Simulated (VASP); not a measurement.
# ZrGeSe (P4/nmm) in VASP: single point with PBEsol

Aim: the single point of ZrGeSe with PBEsol.

Program: VASP 6.6.1. These are calculated values, not measurements. Logs are shortened: lines on timing, memory, paths and dates and some standing lists are left out, and cuts for length are marked.

**1. The cell of the first run**

It takes space group P4/nmm (No. 129, tetragonal). The conventional cell has a = 3.686 Å, b = 3.686 Å, c = 8.231 Å, α = 90.00°, β = 90.00°, γ = 90.00°. Ge (site symmetry -4m2) has 4 Ge at 2.61 Å and 4 Zr at 2.87 Å within 3.4 Å. Zr (site symmetry 4mm) has 5 Se at 2.77 to 2.88 Å and 4 Ge at 2.87 Å and 4 Zr at 3.69 Å within 3.7 Å. Se (site symmetry 4mm) has 5 Zr at 2.77 to 2.88 Å and 8 Se at 3.25 to 3.69 Å and 4 Ge at 3.64 Å within 3.7 Å.

**2. Single point, PBEsol**

File INCAR:

```
SYSTEM = ZrGeSe
PREC = Accurate
ENCUT = 500
EDIFF = 1E-6
ISMEAR = -1
SIGMA = 0.1
LREAL = .FALSE.
LASPH = .TRUE.
NELM = 120
ALGO = Normal
ISIF = 2
LWAVE = .FALSE.
LCHARG = .TRUE.
GGA = PS
LELF = .TRUE.
LVHAR = .TRUE.
NBANDS = 41
GGA_COMPAT = .FALSE.
```

File KPOINTS:

```
regular mesh
0
G
  9 9 4
  0 0 0
```

File POSCAR:

```
ZrGeSe
1.0
    3.6861470000      0.0000000000      0.0000000000
    0.0000000000      3.6861470000      0.0000000000
    0.0000000000      0.0000000000      8.2313970000
Ge Zr Se
2 2 2
Direct
    0.0000000000      0.0000000000      0.0000000000
    0.5000000000      0.5000000000      0.0000000000
    0.0000000000      0.5000000000      0.2680000000
    0.5000000000      0.0000000000      0.7320000000
    0.0000000000      0.5000000000      0.6180000000
    0.5000000000      0.0000000000      0.3820000000
```

Potentials or basis: VASP PAW PBE potentials, release 64 (Ge_d, Zr_sv, Se).

Command:

```bash
$ cat potpaw_PBE.64/Ge_d/POTCAR potpaw_PBE.64/Zr_sv/POTCAR potpaw_PBE.64/Se/POTCAR > POTCAR
$ mpirun -np 1 vasp_std > vasp.out
```

OUTCAR:

```text
SYSTEM = ZrGeSe
   PREC = Accurate
   ENCUT = 500
   EDIFF = 1E-6
   ISMEAR = -1
   LREAL = .FALSE.
   LASPH = .TRUE.
   NELM = 120
   ISIF = 2
   GGA = PS

 ion  position               nearest neighbor table
   1  0.000  0.000  0.000-   2 2.61   2 2.61   2 2.61   2 2.61   3 2.87   4 2.87   4 2.87   3 2.87

   2  0.500  0.500  0.000-   1 2.61   1 2.61   1 2.61   1 2.61   4 2.87   4 2.87   3 2.87   3 2.87

   3  0.000  0.500  0.268-   6 2.77   6 2.77   6 2.77   6 2.77   2 2.87   2 2.87   1 2.87   1 2.87
                             5 2.88
   4  0.500  0.000  0.732-   5 2.77   5 2.77   5 2.77   5 2.77   2 2.87   1 2.87   1 2.87   2 2.87
                             6 2.88
   5  0.000  0.500  0.618-   4 2.77   4 2.77   4 2.77   4 2.77   3 2.88
   6  0.500  0.000  0.382-   3 2.77   3 2.77   3 2.77   3 2.77   4 2.88

  LATTYP: Found a simple tetragonal cell.
 ALAT       =     3.6861470000
 C/A-ratio  =     2.2330625990

  Lattice vectors:

 A1 = (   3.6861470000,   0.0000000000,   0.0000000000)
 A2 = (   0.0000000000,   3.6861470000,   0.0000000000)
 A3 = (   0.0000000000,   0.0000000000,   8.2313970000)

Analysis of symmetry for initial positions (statically):
=====================================================================
 Subroutine PRICEL returns:
 Original cell was already a primitive cell.

 Routine SETGRP: Setting up the symmetry group for a
 simple tetragonal supercell.

 Subroutine GETGRP returns: Found 16 space group operations
 (whereof  8 operations were pure point group operations)
 out of a pool of 16 trial point group operations.

The static configuration has the point symmetry D_2d.
 The point group associated with its full space group is D_4h.

Analysis of symmetry for dynamics (positions and initial velocities):
=====================================================================
 Subroutine PRICEL returns:
 Original cell was already a primitive cell.

 Routine SETGRP: Setting up the symmetry group for a
 simple tetragonal supercell.

 Subroutine GETGRP returns: Found 16 space group operations
 (whereof  8 operations were pure point group operations)
 out of a pool of 16 trial point group operations.

The dynamic configuration has the point symmetry D_2d.
 The point group associated with its full space group is D_4h.

 Subroutine INISYM returns: Found 16 space group operations
 (whereof  8 operations are pure point group operations),
 and found     1 'primitive' translations

----------------------------------------------------------------------------------------

                                     Primitive cell

  volume of cell :     111.8456

  direct lattice vectors                    reciprocal lattice vectors
     3.686147000  0.000000000  0.000000000     0.271285980  0.000000000  0.000000000
     0.000000000  3.686147000  0.000000000     0.000000000  0.271285980  0.000000000
     0.000000000  0.000000000  8.231397000     0.000000000  0.000000000  0.121486061

  length of vectors
     3.686147000  3.686147000  8.231397000     0.271285980  0.271285980  0.121486061

  position of ions in fractional coordinates (direct lattice)
     0.000000000  0.000000000  0.000000000
     0.500000000  0.500000000  0.000000000
     0.000000000  0.500000000  0.268000000
     0.500000000  0.000000000  0.732000000
     0.000000000  0.500000000  0.618000000
     0.500000000  0.000000000  0.382000000

  ion indices of the primitive-cell ions
   primitive index   ion index
                 1           1
                 2           2
                 3           3
                 4           4
                 5           5
                 6           6

----------------------------------------------------------------------------------------

 KPOINTS: regular mesh

Automatic generation of k-mesh.
 Grid dimensions read from file:
 generate k-points for:    9    9    4

 Generating k-lattice:

  Cartesian coordinates                     Fractional coordinates (reciprocal lattice)
     0.030142887  0.000000000  0.000000000     0.111111111  0.000000000  0.000000000
     0.000000000  0.030142887  0.000000000     0.000000000  0.111111111  0.000000000
     0.000000000  0.000000000  0.030371515     0.000000000  0.000000000  0.250000000

  Length of vectors
     0.030142887  0.030142887  0.030371515

  Shift w.r.t. Gamma in fractional coordinates (k-lattice)
     0.000000000  0.000000000  0.000000000

 Subroutine IBZKPT returns following result:
 ===========================================

 Found     45 irreducible k-points:

 Following reciprocal coordinates:
            Coordinates               Weight
  0.000000  0.000000  0.000000      1.000000
  0.111111  0.000000  0.000000      4.000000
  0.222222  0.000000  0.000000      4.000000
  0.333333  0.000000  0.000000      4.000000
  0.444444  0.000000  0.000000      4.000000
  0.111111  0.111111  0.000000      4.000000
[... 16 lines left out ...]
  0.333333  0.111111  0.250000     16.000000
  0.444444  0.111111  0.250000     16.000000
 [... further k-points ...]
   k-points           NKPTS =     45   k-points in BZ     NKDIM =     45   number of bands    NBANDS=     41
   number of dos      NEDOS =    301   number of ions     NIONS =      6
   total plane-waves  NPLWV =  47040
   dimension x,y,z NGX =    28 NGY =   28 NGZ =   60
   dimension x,y,z NGXF=    56 NGYF=   56 NGZF=  120
   ions per type =               2   2   2
   NGX,Y,Z   is equivalent  to a cutoff of  12.63, 12.63, 12.12 a.u.
   NGXF,Y,Z  is equivalent  to a cutoff of  25.26, 25.26, 24.24 a.u.
 SYSTEM =  ZrGeSe
   PREC   = accura    normal or accurate (medium, high low for compatibility)
   ISTART =      0    job   : 0-new  1-cont  2-samecut
   ICHARG =      2    charge: 1-file 2-atom 10-const
   ISPIN  =      1    spin polarized calculation?
   LNONCOLLINEAR =      F non collinear calculations
   LSORBIT =      F    spin-orbit coupling
   LASPH  =      T    aspherical Exc in radial PAW
   ENCUT  =  500.0 eV  36.75 Ry    6.06 a.u.   6.72  6.72 15.01*2*pi/ulx,y,z
   NELM   =    120;   NELMIN=  2; NELMDL= -5     # of ELM steps
   EDIFF  = 0.1E-05   stopping-criterion for ELM
   LREAL  =      F    real-space projection
   EDIFFG = 0.1E-04   stopping-criterion for IOM
   NSW    =      0    number of steps for IOM
   IBRION =     -1    ionic relax: 0-MD 1-quasi-New 2-CG
   NFREE  =      0    steps in history (QN), initial steepest desc. (CG)
   ISIF   =      2    stress and relaxation
   ISYM   =      2    0-nonsym 1-usesym 2-fastsym
   POTIM  = 0.5000    time-step for ionic-motion
   TEBEG  =    0.0;   TEEND  =   0.0 temperature during run
   PSTRESS=    0.0 pullay stress
   NELECT =      64.0000    total number of electrons
   NUPDOWN=      -1.0000    fix difference up-down
   EMIN   =  10.00;   EMAX   =-10.00  energy-range for DOS
   EFERMI =   0.00;   METHOD = LEGACY
   ISMEAR =    -1;   SIGMA  =   0.10  broadening in eV -4-tet -1-fermi 0-gaus
   EFERMI_NEDOS =   21; number of points for ismear=-14 and -15
   IALGO  =     38    algorithm
   IMIX   =      4    mixing-type and parameters
     AMIX     =   0.40;   BMIX     =  1.00
     AMIX_MAG =   1.60;   BMIX_MAG =  1.00
  volume/ion in A,a.u.               =      18.64       125.80
  Fermi-wavevector in a.u.,A,eV,Ry     =   1.359133  2.568388 25.133250  1.847242
  Thomas-Fermi vector in A             =   2.485907
   LORBIT       =      0    0 simple, 1 ext, 2 COOP (PROOUT), +10 PAW based schemes
   GGA     = PS    functional components
   LHFCALC =     F    Hartree Fock is set to
   AEXX    =    0.0000 exact exchange contribution
   IVDW    =     0    specifies the selected vdW correction
   LEPSILON=     F    determine dielectric tensor
   LRPA    =     F    only Hartree local field effects (RPA)
 non-spin polarized calculation
  energy-cutoff  :      500.00
  volume of cell :      111.85
 maximum number of plane-waves:      2862
 NGX is ok and might be reduce to    28
   NGX = 13   NGY = 13   NGZ = 31

 number of electron      64.0000008 magnetization

 Free energy of the ion-electron system (eV)
  ---------------------------------------------------
  ext. energy  EPLUGINS =         0.00000000
  ---------------------------------------------------
  free energy    TOTEN  =       -42.56104891 eV

  energy without entropy =      -42.52307003  energy(sigma->0) =      -42.54205947

 E-fermi :   8.7314     XC(G=0): -11.5562

 val. band max:        8.6995009376   @ k =   0.3333   0.0000   0.5000
 cond. band min:       8.7553542932   @ k =   0.0000   0.0000   0.5000
 fundamental gap:      0.0558533556
 Fermi energy:         8.7313708809

 k-point     1 :       0.0000    0.0000    0.0000
  band No.  band energies     occupation
      1     -40.8070      2.00000
      2     -40.8058      2.00000
      3     -18.9322      2.00000
      4     -18.8871      2.00000
      5     -18.8514      2.00000
      6     -18.8514      2.00000
[... 33 lines left out ...]
     40      12.5022      0.00000
     41      12.5144      0.00000

 k-point     2 :       0.1111    0.0000    0.0000
  band No.  band energies     occupation
      1     -40.8059      2.00000
      2     -40.8048      2.00000
      3     -18.9292      2.00000
      4     -18.8860      2.00000
      5     -18.8724      2.00000
      6     -18.8702      2.00000
[... 33 lines left out ...]
     40      11.9817      0.00000
     41      12.5599      0.00000

 k-point     3 :       0.2222    0.0000    0.0000
  band No.  band energies     occupation
      1     -40.8031      2.00000
      2     -40.8022      2.00000
      3     -18.9337      2.00000
      4     -18.9253      2.00000
      5     -18.9089      2.00000
      6     -18.8836      2.00000
[... 875 lines left out ...]
      2     -40.7983      2.00000
      3     -18.9825      2.00000
      4     -18.9813      2.00000
      5     -18.8980      2.00000
      6     -18.8827      2.00000
[... 33 lines left out ...]
     40      12.0599      0.00000
     41      12.5216      0.00000

 k-point    24 :       0.4444    0.1111    0.2500
  band No.  band energies     occupation
      1     -40.7966      2.00000
      2     -40.7964      2.00000
      3     -19.0195      2.00000
      4     -19.0191      2.00000
      5     -18.8889      2.00000
      6     -18.8835      2.00000
[... 33 lines left out ...]
     40      11.9746      0.00000
     41      12.7767      0.00000

 [... further k-points ...]

------------------------ aborting loop because EDIFF is reached ----------------------------------------

  FORCE on cell =-STRESS in cart. coord.  units (eV):
  Direction    XX          YY          ZZ          XY          YZ          ZX
  --------------------------------------------------------------------------------------
  -------------------------------------------------------------------------------------
  Total        0.2969079      0.2969079     -0.2827750      0.0000000      0.0000000      0.0000000
  in kB        4.2531770      4.2531770     -4.0507250      0.0000000      0.0000000      0.0000000
  external PRESSURE =       1.4852097 kB  Pullay stress =       0.0000000 kB

 VOLUME and BASIS-vectors are now :
 -----------------------------------------------------------------------------
  energy-cutoff  :      500.00
  volume of cell :      111.85
      direct lattice vectors                 reciprocal lattice vectors
     3.686147000  0.000000000  0.000000000     0.271285980  0.000000000  0.000000000
     0.000000000  3.686147000  0.000000000     0.000000000  0.271285980  0.000000000
     0.000000000  0.000000000  8.231397000     0.000000000  0.000000000  0.121486061

 POSITION                                       TOTAL-FORCE (eV/Angst)
 -----------------------------------------------------------------------------------
      0.00000      0.00000      0.00000        -0.000000      0.000000     -0.000000
      1.84307      1.84307      0.00000         0.000000     -0.000000     -0.000000
      0.00000      1.84307      2.20601        -0.000000      0.000000     -0.469905
      1.84307      0.00000      6.02538         0.000000      0.000000      0.469905
      0.00000      1.84307      5.08700        -0.000000     -0.000000      0.054470
      1.84307      0.00000      3.14439        -0.000000      0.000000     -0.054470
 -----------------------------------------------------------------------------------
    total drift:                                0.000000      0.000000      0.000000

  FREE ENERGIE OF THE ION-ELECTRON SYSTEM (eV)
  ---------------------------------------------------
  free  energy   TOTEN  =       -42.5610489134 eV

  energy  without entropy=      -42.5230700256  energy(sigma->0) =      -42.54205947
```

Wall time 2.7 min (1 thread of Intel Xeon (Emerald Rapids), shared host); peak memory 0.32 GiB.

Results:

```yaml
Free_energy: -42.5610 eV
Pressure: 0.1 GPa
Largest_force: 0.470 eV/Å
Band_gap_on_the_k_mesh: zero (bands 32 and 33 overlap by 0.51 eV)
```

Forces on the atoms (eV/Å):
```
Ge   0.000  0.000  0.000
Ge   0.000  0.000  0.000
Zr   0.000  0.000 -0.470
Zr   0.000  0.000  0.470
Se   0.000  0.000  0.054
Se   0.000  0.000 -0.054
```

Caveat: the PAW data sets were made with another functional, which shifts forces and pressure a little.

The gap in the log of VASP goes by the Fermi energy; the results here count the filled bands.